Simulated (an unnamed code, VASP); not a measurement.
# Cross-check of ZnS between VASP and the unnamed code

Wanted: the spread between two codes on one cell, functional and k mesh. The cell is taken from a series of runs on this material, whose earlier steps may have relaxed, scaled, displaced or heated it; both programs get it as it stands.

Program: the unnamed code. Level of theory: plane waves, with VASP 6.6.1 beside it; PBE. Results are calculated unless marked as measured.

## (1) The structure

The structure is orthorhombic, space group Imm2 (No. 44). The conventional cell has a = 3.853 Å, b = 3.965 Å, c = 5.346 Å, α = 90.00°, β = 90.00°, γ = 90.00°. Nearest to S lie 4 Zn at 2.36 to 2.38 Å. Nearest to Zn lie 4 S at 2.36 to 2.38 Å. Farther neighbours and most contacts between anions are not listed.

As a file:

```cif
data_structure
_symmetry_space_group_name_H-M 'P 1'
_symmetry_Int_Tables_number 1
_cell_length_a 3.8451
_cell_length_b 3.8451
_cell_length_c 3.9647
_cell_angle_alpha 58.965
_cell_angle_beta 58.965
_cell_angle_gamma 60.131
_cell_volume 40.83
loop_
_atom_site_label
_atom_site_type_symbol
_atom_site_fract_x
_atom_site_fract_y
_atom_site_fract_z
_atom_site_occupancy
S1 S 0.99768 0.99768 0.00232 1
Zn2 Zn 0.75232 0.75232 0.74768 1
```

## (2) VASP: zone-centre phonons, PBE, pair 1

Second derivatives magnify differences that forces hide, and they need a tight electronic threshold.

Lines of VASP's logs that name or quote its potential files are left out.

INCAR

```
SYSTEM = ZnS
PREC = Accurate
ENCUT = 500
EDIFF = 1E-08
NELM = 120
ISMEAR = 0
SIGMA = 0.01
LREAL = .FALSE.
ALGO = Normal
GGA = PE
NBANDS = 15
LORBIT = 11
LWAVE = .FALSE.
LCHARG = .FALSE.
ISIF = 2
IBRION = 8
LASPH = .TRUE.
GGA_COMPAT = .FALSE.
EFERMI = MIDGAP
KPAR = 2
```

POSCAR

```
ZnS
1.0
    0.0396144093      2.7638713718      2.6728321015
    2.7638713718      0.0396144093      2.6728321015
    2.8034857811      2.8034857811      0.0000000000
S Zn
1 1
Direct
    0.9976798129      0.9976798129      0.0023201871
    0.7523201871      0.7523201871      0.7476798129
```

KPOINTS

```
Automatic mesh
0
Gamma
12 12 12
0 0 0
```

The projector-augmented-wave data sets are S and Zn (PBE family, release 64).

Command:

```
> mpirun -np 2 vasp_std
```

Numbers of over 12 decimals in the logs are rounded to 6 here.

The program printed:

```text
[banner, memory and clock lines left out]
running    2 mpi-ranks, on    1 nodes
 distrk:  each k-point on    1 cores,    2 groups
 distr:  one band on    1 cores,    1 groups

 POSCAR found type information on POSCAR S Zn
 POSCAR found :  2 types and       2 ions
 LDA part: xc-table for (Slater+PW92), standard interpolation
 POSCAR, INCAR and KPOINTS ok, starting setup
 FFT: planning ... GRIDC
 FFT: planning ... GRID_SOFT
 FFT: planning ... GRID
 WAVECAR not read
 entering main loop
       N       E                     dE             d eps       ncg     rms          rms(c)
DAV:   1     0.810275384956E+02    0.81028E+02   -0.84079E+03  8400   0.135E+03
DAV:   2    -0.188914401014E+01   -0.82917E+02   -0.77561E+02  9436   0.259E+02
DAV:   3    -0.721555533663E+01   -0.53264E+01   -0.52970E+01 10444   0.627E+01
DAV:   4    -0.727173639633E+01   -0.56181E-01   -0.56163E-01 10227   0.679E+00
DAV:   5    -0.727239460217E+01   -0.65821E-03   -0.65819E-03 10808   0.704E-01    0.644E+00
DAV:   6    -0.686182096745E+01    0.41057E+00   -0.79038E-01 12819   0.314E+01    0.505E+00
DAV:   7    -0.684342536920E+01    0.18396E-01   -0.25787E-01  9709   0.467E+00    0.262E+00
DAV:   8    -0.684275892019E+01    0.66645E-03   -0.51691E-03 10156   0.749E-01    0.695E-01
DAV:   9    -0.684305474375E+01   -0.29582E-03   -0.11690E-03 10206   0.286E-01    0.101E-01
DAV:  10    -0.684322256591E+01   -0.16782E-03   -0.17942E-04  9787   0.150E-01    0.514E-02
DAV:  11    -0.684322245762E+01    0.10830E-06   -0.35766E-05 10801   0.101E-01    0.614E-03
DAV:  12    -0.684322347668E+01   -0.10191E-05   -0.33508E-06 10551   0.226E-02    0.378E-03
DAV:  13    -0.684322360396E+01   -0.12728E-06   -0.62493E-07  9772   0.943E-03    0.189E-03
DAV:  14    -0.684322358069E+01    0.23269E-07   -0.86075E-08 10934   0.247E-03    0.947E-04
DAV:  15    -0.684322359587E+01   -0.15180E-07   -0.73140E-09  7406   0.133E-03    0.214E-04
DAV:  16    -0.684322359708E+01   -0.12083E-08   -0.23021E-09  5453   0.583E-04
   1 F= -.68432236E+01 E0= -.68432236E+01  d E =0.000000E+00
 Linear response reoptimize wavefunctions to high precision
DAV:   1    -0.684322359745E+01   -0.37107E-09   -0.97112E-10  7700   0.336E-04
DAV:   2    -0.684322359745E+01    0.90949E-12   -0.64594E-11  4809   0.704E-05
 Linear response DOF=           4
 Linear response progress:
  Degree of freedom:   1/  4
       N       E                     dE             d eps       ncg     rms          rms(c)
RMM:   1    -0.107306800748E+00   -0.10731E+00    0.48821E-02 65822   0.218E+00
RMM:   2    -0.104905176488E+00    0.24016E-02   -0.46692E-03 41621   0.621E-01    0.159E-01
RMM:   3    -0.105361441256E+00   -0.45626E-03   -0.28046E-04 45125   0.133E-01    0.788E-02
RMM:   4    -0.105859750871E+00   -0.49831E-03   -0.52827E-05 46080   0.502E-02    0.159E-02
RMM:   5    -0.105906220265E+00   -0.46469E-04   -0.34995E-06 47809   0.139E-02    0.950E-03
RMM:   6    -0.105893304499E+00    0.12916E-04   -0.33697E-07 46650   0.391E-03    0.503E-03
RMM:   7    -0.105897474161E+00   -0.41697E-05   -0.15878E-07 44896   0.155E-03    0.343E-04
RMM:   8    -0.105896882711E+00    0.59145E-06    0.87474E-09 48613   0.372E-04    0.741E-05
RMM:   9    -0.105896203521E+00    0.67919E-06   -0.38309E-10 46005   0.159E-04    0.599E-05
RMM:  10    -0.105896521238E+00   -0.31772E-06   -0.19733E-09 48820   0.518E-05    0.132E-05
RMM:  11    -0.105896600764E+00   -0.79526E-07   -0.24994E-10 48530   0.220E-05    0.959E-06
RMM:  12    -0.105896591059E+00    0.97058E-08    0.41260E-09 44887   0.665E-06    0.685E-07
 first order change of Fermi-energy   0.10354E-03
 force on displaced ion       1 direction 1 :  -5.158   0.235  -0.000
 Linear response progress:
  Degree of freedom:   2/  4
       N       E                     dE             d eps       ncg     rms          rms(c)
RMM:   1    -0.106841909788E+00   -0.10684E+00    0.48562E-02 20916   0.216E+00
RMM:   2    -0.104752645221E+00    0.20893E-02   -0.45561E-03 13622   0.608E-01    0.153E-01
RMM:   3    -0.105181829280E+00   -0.42918E-03   -0.25929E-04 14473   0.128E-01    0.769E-02
RMM:   4    -0.105664941556E+00   -0.48311E-03   -0.44433E-05 14705   0.477E-02    0.153E-02
RMM:   5    -0.105713802005E+00   -0.48860E-04   -0.24986E-06 15238   0.129E-02    0.928E-03
RMM:   6    -0.105700848662E+00    0.12953E-04   -0.20463E-07 14940   0.361E-03    0.473E-03
RMM:   7    -0.105704401185E+00   -0.35525E-05   -0.12130E-07 14243   0.145E-03    0.349E-04
RMM:   8    -0.105703990880E+00    0.41031E-06   -0.14617E-08 15447   0.370E-04    0.699E-05
RMM:   9    -0.105703506433E+00    0.48445E-06    0.36352E-09 14749   0.129E-04    0.465E-05
RMM:  10    -0.105703735428E+00   -0.22899E-06   -0.95268E-10 15274   0.498E-05    0.165E-05
RMM:  11    -0.105703761668E+00   -0.26240E-07   -0.32896E-09 15606   0.166E-05    0.981E-06
RMM:  12    -0.105703755000E+00    0.66677E-08    0.28009E-09 13846   0.639E-06    0.138E-06
 first order change of Fermi-energy   0.65499E-01
 force on displaced ion       1 direction 3 :   0.000   0.000  -5.074
 Linear response progress:
  Degree of freedom:   3/  4
       N       E                     dE             d eps       ncg     rms          rms(c)
RMM:   1    -0.211629792504E+00   -0.21163E+00   -0.12428E-02 36631   0.203E+00
RMM:   2    -0.209890723716E+00    0.17391E-02   -0.26986E-03 41812   0.404E-01    0.109E-01
RMM:   3    -0.209589288160E+00    0.30144E-03   -0.52486E-05 49510   0.604E-02    0.642E-02
RMM:   4    -0.209163153627E+00    0.42613E-03   -0.13716E-05 48418   0.289E-02    0.302E-03
RMM:   5    -0.209146862036E+00    0.16292E-04   -0.30697E-07 51319   0.403E-03    0.164E-03
RMM:   6    -0.209146646896E+00    0.21514E-06   -0.16517E-07 49344   0.235E-03    0.363E-04
RMM:   7    -0.209146579316E+00    0.67580E-07   -0.90413E-09 52009   0.453E-04    0.112E-04
RMM:   8    -0.209146296382E+00    0.28293E-06   -0.71926E-09 50529   0.250E-04    0.458E-05
RMM:   9    -0.209146186065E+00    0.11032E-06    0.12510E-09 51752   0.771E-05    0.542E-06
RMM:  10    -0.209146231432E+00   -0.45367E-07   -0.23314E-10 52677   0.186E-05    0.360E-06
RMM:  11    -0.209146246721E+00   -0.15289E-07    0.40121E-11 49993   0.110E-05    0.608E-07
RMM:  12    -0.209146247415E+00   -0.69421E-09   -0.13642E-10 35477   0.452E-06    0.293E-07
 first order change of Fermi-energy  -0.43185E-04
 force on displaced ion       2 direction 1 :  -5.156   0.229  -0.010
 Linear response progress:
  Degree of freedom:   4/  4
       N       E                     dE             d eps       ncg     rms          rms(c)
RMM:   1    -0.211311780862E+00   -0.21131E+00   -0.10722E-02 11861   0.203E+00
RMM:   2    -0.209743670238E+00    0.15681E-02   -0.25233E-03 13438   0.390E-01    0.105E-01
RMM:   3    -0.209437187812E+00    0.30648E-03   -0.48259E-05 15779   0.582E-02    0.625E-02
RMM:   4    -0.209000167936E+00    0.43702E-03   -0.13738E-05 15433   0.295E-02    0.273E-03
RMM:   5    -0.208987311946E+00    0.12856E-04   -0.28711E-07 16449   0.399E-03    0.167E-03
RMM:   6    -0.208986568670E+00    0.74328E-06   -0.17967E-07 15567   0.258E-03    0.362E-04
RMM:   7    -0.208986728674E+00   -0.16000E-06   -0.65331E-09 16629   0.343E-04    0.171E-04
RMM:   8    -0.208986254509E+00    0.47416E-06   -0.47731E-09 15542   0.288E-04    0.268E-05
RMM:   9    -0.208986212286E+00    0.42223E-07   -0.44098E-10 16548   0.631E-05    0.143E-05
RMM:  10    -0.208986259403E+00   -0.47117E-07    0.12154E-10 16371   0.285E-05    0.485E-06
RMM:  11    -0.208986277272E+00   -0.17869E-07   -0.13595E-10 16623   0.995E-06    0.971E-07
RMM:  12    -0.208986280786E+00   -0.35142E-08   -0.11150E-11 13024   0.458E-06    0.384E-07
 first order change of Fermi-energy  -0.64809E-01
 force on displaced ion       2 direction 3 :  -0.000  -0.000  -5.095
 Linear response finished
```

From OUTCAR (step 2):

```text
ion  position               nearest neighbor table
   1  0.998  0.998  0.002-   2 2.36   2 2.36   2 2.38   2 2.38
   2  0.752  0.752  0.748-   1 2.36   1 2.36   1 2.38   1 2.38

  LATTYP: Found a body centered orthorhombic cell.
 ALAT       =     3.8526811438
 B/A-ratio  =     1.0290827259
 C/A-ratio  =     1.3875179397

 Subroutine GETGRP returns: Found  4 space group operations
 (whereof  4 operations were pure point group operations)

The static configuration has the point symmetry C_2v.

 Found    280 irreducible k-points:

   k-points           NKPTS =    280   k-points in BZ     NKDIM =    280   number of bands    NBANDS=     15

   dimension x,y,z NGX =    28 NGY =   28 NGZ =   30
   dimension x,y,z NGXF=    56 NGYF=   56 NGZF=   60

   ENCUT  =  500.0 eV  36.75 Ry    6.06 a.u.   7.01  7.01  7.23*2*pi/ulx,y,z

   NELECT =      18.0000    total number of electrons

 k-points in reciprocal lattice and weights: Automatic mesh
   0.00000000  0.00000000  0.00000000       0.001
   0.08333333  0.00000000  0.00000000       0.002
   0.16666667  0.00000000  0.00000000       0.002
   0.25000000  0.00000000  0.00000000       0.002
   0.33333333  0.00000000  0.00000000       0.002
   0.41666667  0.00000000  0.00000000       0.002
   0.50000000  0.00000000  0.00000000       0.001
   0.08333333  0.08333333  0.00000000       0.001
   0.16666667  0.08333333  0.00000000       0.002
[...]
0.25000000  0.25000000  0.50000000       0.001
  -0.25000000  0.25000000  0.50000000       0.001

 average (electrostatic) potential at core
       1 -88.8133       2 -36.4935

  Total       -0.2938319     -0.2938319      0.0317783     -0.3261152      0.0000000      0.0000000
  in kB      -11.5308522    -11.5308522      1.2470766    -12.7977458      0.0000000      0.0000000
  external PRESSURE =      -7.2715426 kB  Pullay stress =       0.0000000 kB

  energy-cutoff  :      500.00
  volume of cell :       40.83
      direct lattice vectors                 reciprocal lattice vectors
     0.039614409  2.763871372  2.672832102    -0.183536284  0.183536284  0.187067493
     2.763871372  0.039614409  2.672832102     0.183536284 -0.183536284  0.187067493
     2.803485781  2.803485781  0.000000000     0.178349398  0.178349398 -0.187067493

 POSITION                                       TOTAL-FORCE (eV/Angst)
 -----------------------------------------------------------------------------------
      2.80349      2.80349      5.33326        -0.000000     -0.000000     -0.001035
      4.20523      4.20523      4.02165         0.000000      0.000000      0.001035
 -----------------------------------------------------------------------------------
    total drift:                               -0.000002     -0.000002      0.000196

 Eigenvectors and eigenvalues of the dynamical matrix
 ----------------------------------------------------

   1 f  =    7.825106 THz    49.166591 2PiTHz  261.017438 cm-1    32.362023 meV
             X         Y         Z           dx          dy          dz
      2.803486  2.803486  5.333261     0.579350   -0.579350   -0.000000
      4.205229  4.205229  4.021651    -0.405406    0.405406   -0.000000

   2 f  =    7.596834 THz    47.732313 2PiTHz  253.403090 cm-1    31.417965 meV
             X         Y         Z           dx          dy          dz
      2.803486  2.803486  5.333261     0.000000    0.000000    0.818567
      4.205229  4.205229  4.021651    -0.000000   -0.000000   -0.574411

   3 f  =    7.479461 THz    46.994842 2PiTHz  249.487975 cm-1    30.932553 meV
             X         Y         Z           dx          dy          dz
      2.803486  2.803486  5.333261     0.579160    0.579160   -0.000000
      4.205229  4.205229  4.021651    -0.405677   -0.405677    0.000000

   4 f/i=    0.000936 THz     0.005880 2PiTHz    0.031216 cm-1     0.003870 meV
             X         Y         Z           dx          dy          dz
      2.803486  2.803486  5.333261    -0.405677   -0.405677   -0.000000
      4.205229  4.205229  4.021651    -0.579160   -0.579160   -0.000000

   5 f/i=    0.002692 THz     0.016917 2PiTHz    0.089809 cm-1     0.011135 meV
             X         Y         Z           dx          dy          dz
      2.803486  2.803486  5.333261     0.405406   -0.405406   -0.000000
      4.205229  4.205229  4.021651     0.579350   -0.579350   -0.000000

   6 f/i=    0.007416 THz     0.046598 2PiTHz    0.247379 cm-1     0.030671 meV
             X         Y         Z           dx          dy          dz
      2.803486  2.803486  5.333261    -0.000000    0.000000   -0.574411
      4.205229  4.205229  4.021651    -0.000000    0.000000   -0.818567

 ELASTIC MODULI CONTR FROM IONIC RELAXATION (kBar)
 Direction    XX          YY          ZZ          XY          YZ          ZX
 --------------------------------------------------------------------------------
 XX          -2.1713     -2.1713     -2.0748     17.4480      0.0000     -0.0000
 YY          -2.1713     -2.1713     -2.0748     17.4480     -0.0000      0.0000
 ZZ          -2.0748     -2.0748     -1.9826     16.6727      0.0000      0.0000
 XY          17.4480     17.4480     16.6727   -140.2066     -0.0000     -0.0000
 YZ           0.0000     -0.0000      0.0000     -0.0000   -151.3365     21.6175
 ZX          -0.0000      0.0000      0.0000     -0.0000     21.6175   -142.9403
 --------------------------------------------------------------------------------
```

Energies printed during the response cycles are not total energies of the cell.

## (3) the unnamed code: zone-centre phonons, PBE, pair 1

The unnamed code runs on its PAW soft_1 files.

The same cell, functional and mesh now go to the unnamed code, which takes its cutoff from its data sets.

input.yaml

```yaml
crystal:
  lattice:
    - [0.0396144093, 2.7638713718, 2.6728321015]
    - [2.7638713718, 0.0396144093, 2.6728321015]
    - [2.8034857811, 2.8034857811, 0.0]
  atoms:
    - { symbol: S, position: [-0.0023201871, -0.0023201871, 0.0023201871] }
    - { symbol: Zn, position: [0.7523201871, 0.7523201871, 0.7476798129] }
kpoints:
  mp_grid: { grid: [12, 12, 12] }
hamiltonian:
  xc: pbe
  pseudopotentials: { kind: paw, paw: { folder: soft_1 } }
scf:
  occupations: { method: fixed }
output:
  eigenvalues: true
phonons:
  method: dfpt
```

Command:

```
> dft run input.yaml --threads 4 --pin off --max-ram 10240MiB --backend cpu --events-out ev --progress --plain --runs-dir out
```

The program printed:

```text
zone centre: on kpoints.mp_grid the ground state, and the responses unless they are solved on pairs of k-points, stand on 476 of the mesh's 1728 k-points, reduced under 2 symmetry operations, with k and −k counted as one. Each operation leaves every solved displacement unchanged or reverses it
Engine: dft, x86_64-unknown-linux-gnu
Pseudopotentials: kind: paw
Pseudopotential: S, paw, valence charge 6, recommended cutoff 420 eV (normal), soft_1/S.paw
Pseudopotential: Zn, paw, valence charge 12, recommended cutoff 420 eV (normal), soft_1/Zn.paw
Functional definition: PBE
  parameter kappa = 0.804
  parameter beta = 0.066725
  exchange = pbe_x(kappa = kappa, mu = beta*pi^2/3)
  correlation = pbe_c(beta = beta)
Crystal: 2 atoms, lattice volume = 40.827 Å³
Basis set: ecut = 420 eV, 797 PW (Γ), exchange–correlation on 54×54×54 points (8 copies of the dense FFT grid, shifted against one another)
Bands: 13, of which v1, the nominal top of the filled ones, is band 9 counted from 1 (8 counted from 0)
Symmetry: 4 space group operations
k-points: 476 of 1728 (irreducible under 2 space group operations, time reversal used)
Non-local potential: S, projectors of the file, l = 0: 2, l = 1: 2, l = 2: 1
Non-local potential: Zn, projectors of the file, l = 0: 2, l = 1: 2, l = 2: 3, l = 3: 1
PAW form: soft (Blöchl's): semilocal exchange-correlation on the pseudo side does not see the compensation charge
PAW one-centre angular grid: S, 110 points (default); XC on 64 Gauss nodes
PAW one-centre angular grid: Zn, 590 points (default); XC on 64 Gauss nodes
Initial density: superposition of atomic densities (chi_scale 0.1, normalization cell, long waves kept (reshape's long-wave potential 0.00 eV rms))
Initial wavefunctions: pseudopotential atomic-orbital guess
Functional: x = pbe(κ = 0.804, μ = 0.219515), c = pbe(β = 0.066725)
SCF iter   1: F=—  HF=-4222.820417 eV  |F-HF|=—  |Δ(HF+E_count)|=         —  Δρ=4.12e-2  dr2=4.15e-1  ethr=3.10e-3  ⟨swp⟩=5.1  Hψ=36911  notcnv=0  defer=931
preconditioner: auto → none  [insulator: Δε(μ)=2.081 eV  Ē_g=12.398 eV  n_scr=14 (ndim 8)  ℏωp=24.7 eV  f_vac=0.000  ε∞_Penn≈5.0]
SCF iter   2: F=—  HF=-4222.738154 eV  |F-HF|=—  |Δ(HF+E_count)|=   8.23e-2  Δρ=1.41e-2  dr2=4.59e-2  ethr=2.31e-3  ⟨swp⟩=2.0  Hψ=14773  notcnv=0  defer=935
SCF iter   3: F=—  HF=-4222.729627 eV  |F-HF|=—  |Δ(HF+E_count)|=   8.53e-3  Δρ=1.03e-2  dr2=2.11e-2  ethr=2.55e-4  ⟨swp⟩=2.0  Hψ=10969  notcnv=0  defer=947
SCF iter   4: F=—  HF=-4222.726435 eV  |F-HF|=—  |Δ(HF+E_count)|=   3.19e-3  Δρ=2.37e-3  dr2=1.73e-3  ethr=1.17e-4  ⟨swp⟩=2.0  Hψ=14742  notcnv=0  defer=950
SCF iter   5: F=—  HF=-4222.726352 eV  |F-HF|=—  |Δ(HF+E_count)|=   8.35e-5  Δρ=6.17e-4  dr2=8.79e-5  ethr=9.62e-6  ⟨swp⟩=2.2  Hψ=10369  notcnv=0  defer=952
SCF iter   6: F=—  HF=-4222.726391 eV  |F-HF|=—  |Δ(HF+E_count)|=   3.93e-5  Δρ=9.21e-5  dr2=1.68e-6  ethr=4.88e-7  ⟨swp⟩=2.7  Hψ=10838  notcnv=0  defer=551
SCF iter   7: F=—  HF=-4222.726392 eV  |F-HF|=—  |Δ(HF+E_count)|=   6.48e-7  Δρ=9.84e-6  dr2=5.10e-8  ethr=9.36e-9  ⟨swp⟩=2.1  Hψ=9907  notcnv=0
SCF iter   8: F=—  HF=-4222.726392 eV  |F-HF|=—  |Δ(HF+E_count)|=   9.65e-9  Δρ=3.06e-6  dr2=3.06e-9  ethr=2.83e-10  ⟨swp⟩=2.3  Hψ=10205  notcnv=0
SCF iter   9: F=-4222.726392 eV  HF=-4222.726392 eV  |F-HF|=2.91e-11  |Δ(HF+E_count)|=  4.00e-10  Δρ=3.12e-7  dr2=3.06e-11  ethr=1.00e-12  ⟨swp⟩=8.1  Hψ=51338  notcnv=0
SCF 1 converged in 9 iterations: F = -4222.726392 eV  dr2 = 3.06e-11
  greatest PAW one-centre occupation: 0.984 electrons in one spin orbital (limit 2), on the Zn atom at site 1 (counted from 0), in its partial waves of l = 2
DFPT response loops at Γ: preconditioner auto → none (the input reference at scf.mixing.eps_inf says where Resta's filter doesn't serve); β = 0.50; Broyden in place of MSR1
SCF converged after 9 iterations
Free energy (F): -4222.726392 eV
Harris-Foulkes:  -4222.726392 eV  (|F-HF|=2.91e-11)
Internal energy: -4222.726392 eV  (E = F + TS)
E sigma→0 (E₀):  -4222.726392 eV
Fermi energy:    5.399522 eV
--- Per-component energies (eV) ---
  E_band       = -1.032575
  E_kinetic    = 252.196731
  E_local      = -2289.113542  (includes V_loc(G=0)·N_el)
  E_nonlocal   = 854.964464
  E_hartree    = 872.115004
  E_xc         = -166.920862
  E_vxc        = -133.147385  (∫ρ·V_xc dr)
  E_paw        = -2506.589172  (= ΣΔE_a)
  E_vpaw       = -430.162469  (= ΣTr[D̂ρ^β])
  E_aug_tail   = -0.000261  (compensation charges beyond the density's cutoff)
  E_ewald      = -1239.378753
  E_smearing   = -0.000000  (= −TS)
  E_closure    = -0.000000  (closes the sum)
  Σ components = -4222.726392   (vs F -4222.726392, Δ=0.00e0)
--- Band table (eV; the first three rows and the last of 476) ---
  k-point 0: bands = [... 5 lower, -0.4124, 5.2353, 5.3646, 5.3995, 7.2792, 11.5668, 11.7468, 11.9121]
  k-point 1: bands = [... 5 lower, -0.4137, 4.6963, 5.2967, 5.2986, 7.7595, 11.5437, 11.8213, 12.0149]
  k-point 2: bands = [... 5 lower, -0.4161, 3.6346, 5.1276, 5.1424, 8.4390, 11.5734, 12.1218, 12.2387]
  k-point 475: bands = [... 5 lower, -0.1787, 1.0391, 2.9912, 3.2687, 8.6251, 9.2815, 16.2851, 16.9937]
--- Phonons (Γ-DFPT): 4 representative perturbations + reference, on 476 of 1728 k-points (Σ response iterations 13) ---
  k mesh reduced under 2 symmetry operations, with k and −k counted as one. Each operation leaves every solved displacement unchanged or reverses it
  ASR residual: 1.014e-4 → 0.000e0 eV/Å²; symmetrization residual: 9.010e-6 eV/Å²
  ASR residual per site (eV/Å²): 3.99e-5 1.01e-4
  Γ frequencies (cm⁻¹): 0.00 0.00 0.00 248.67 252.32 260.25
  non-analytic LO–TO correction: not included (Born effective charges unavailable; polar crystals: no LO–TO splitting at Γ)
```

Run time: 30 s. Hardware: 4 threads of Intel Xeon Platinum 8259CL at 2.50GHz (Skylake/Cascade Lake), shared host; peak memory 1 GiB.

(Continued in part 2 of 2.)

[Lines on the potential files, build, host, timing and source positions are cut from VASP's logs without a mark.]

[Logs are printed without paths, hosts, clocks, repeated set-up lines and the standing remarks that a program may print on its own settings, such as how far it seeks lower states.]

[Hosts, paths, dates, database ids (printed as entryN), source tags and the programs' standing remarks are cut or masked in the printed files.]

[VASP runs that did not converge can be left out without a line of their own.]
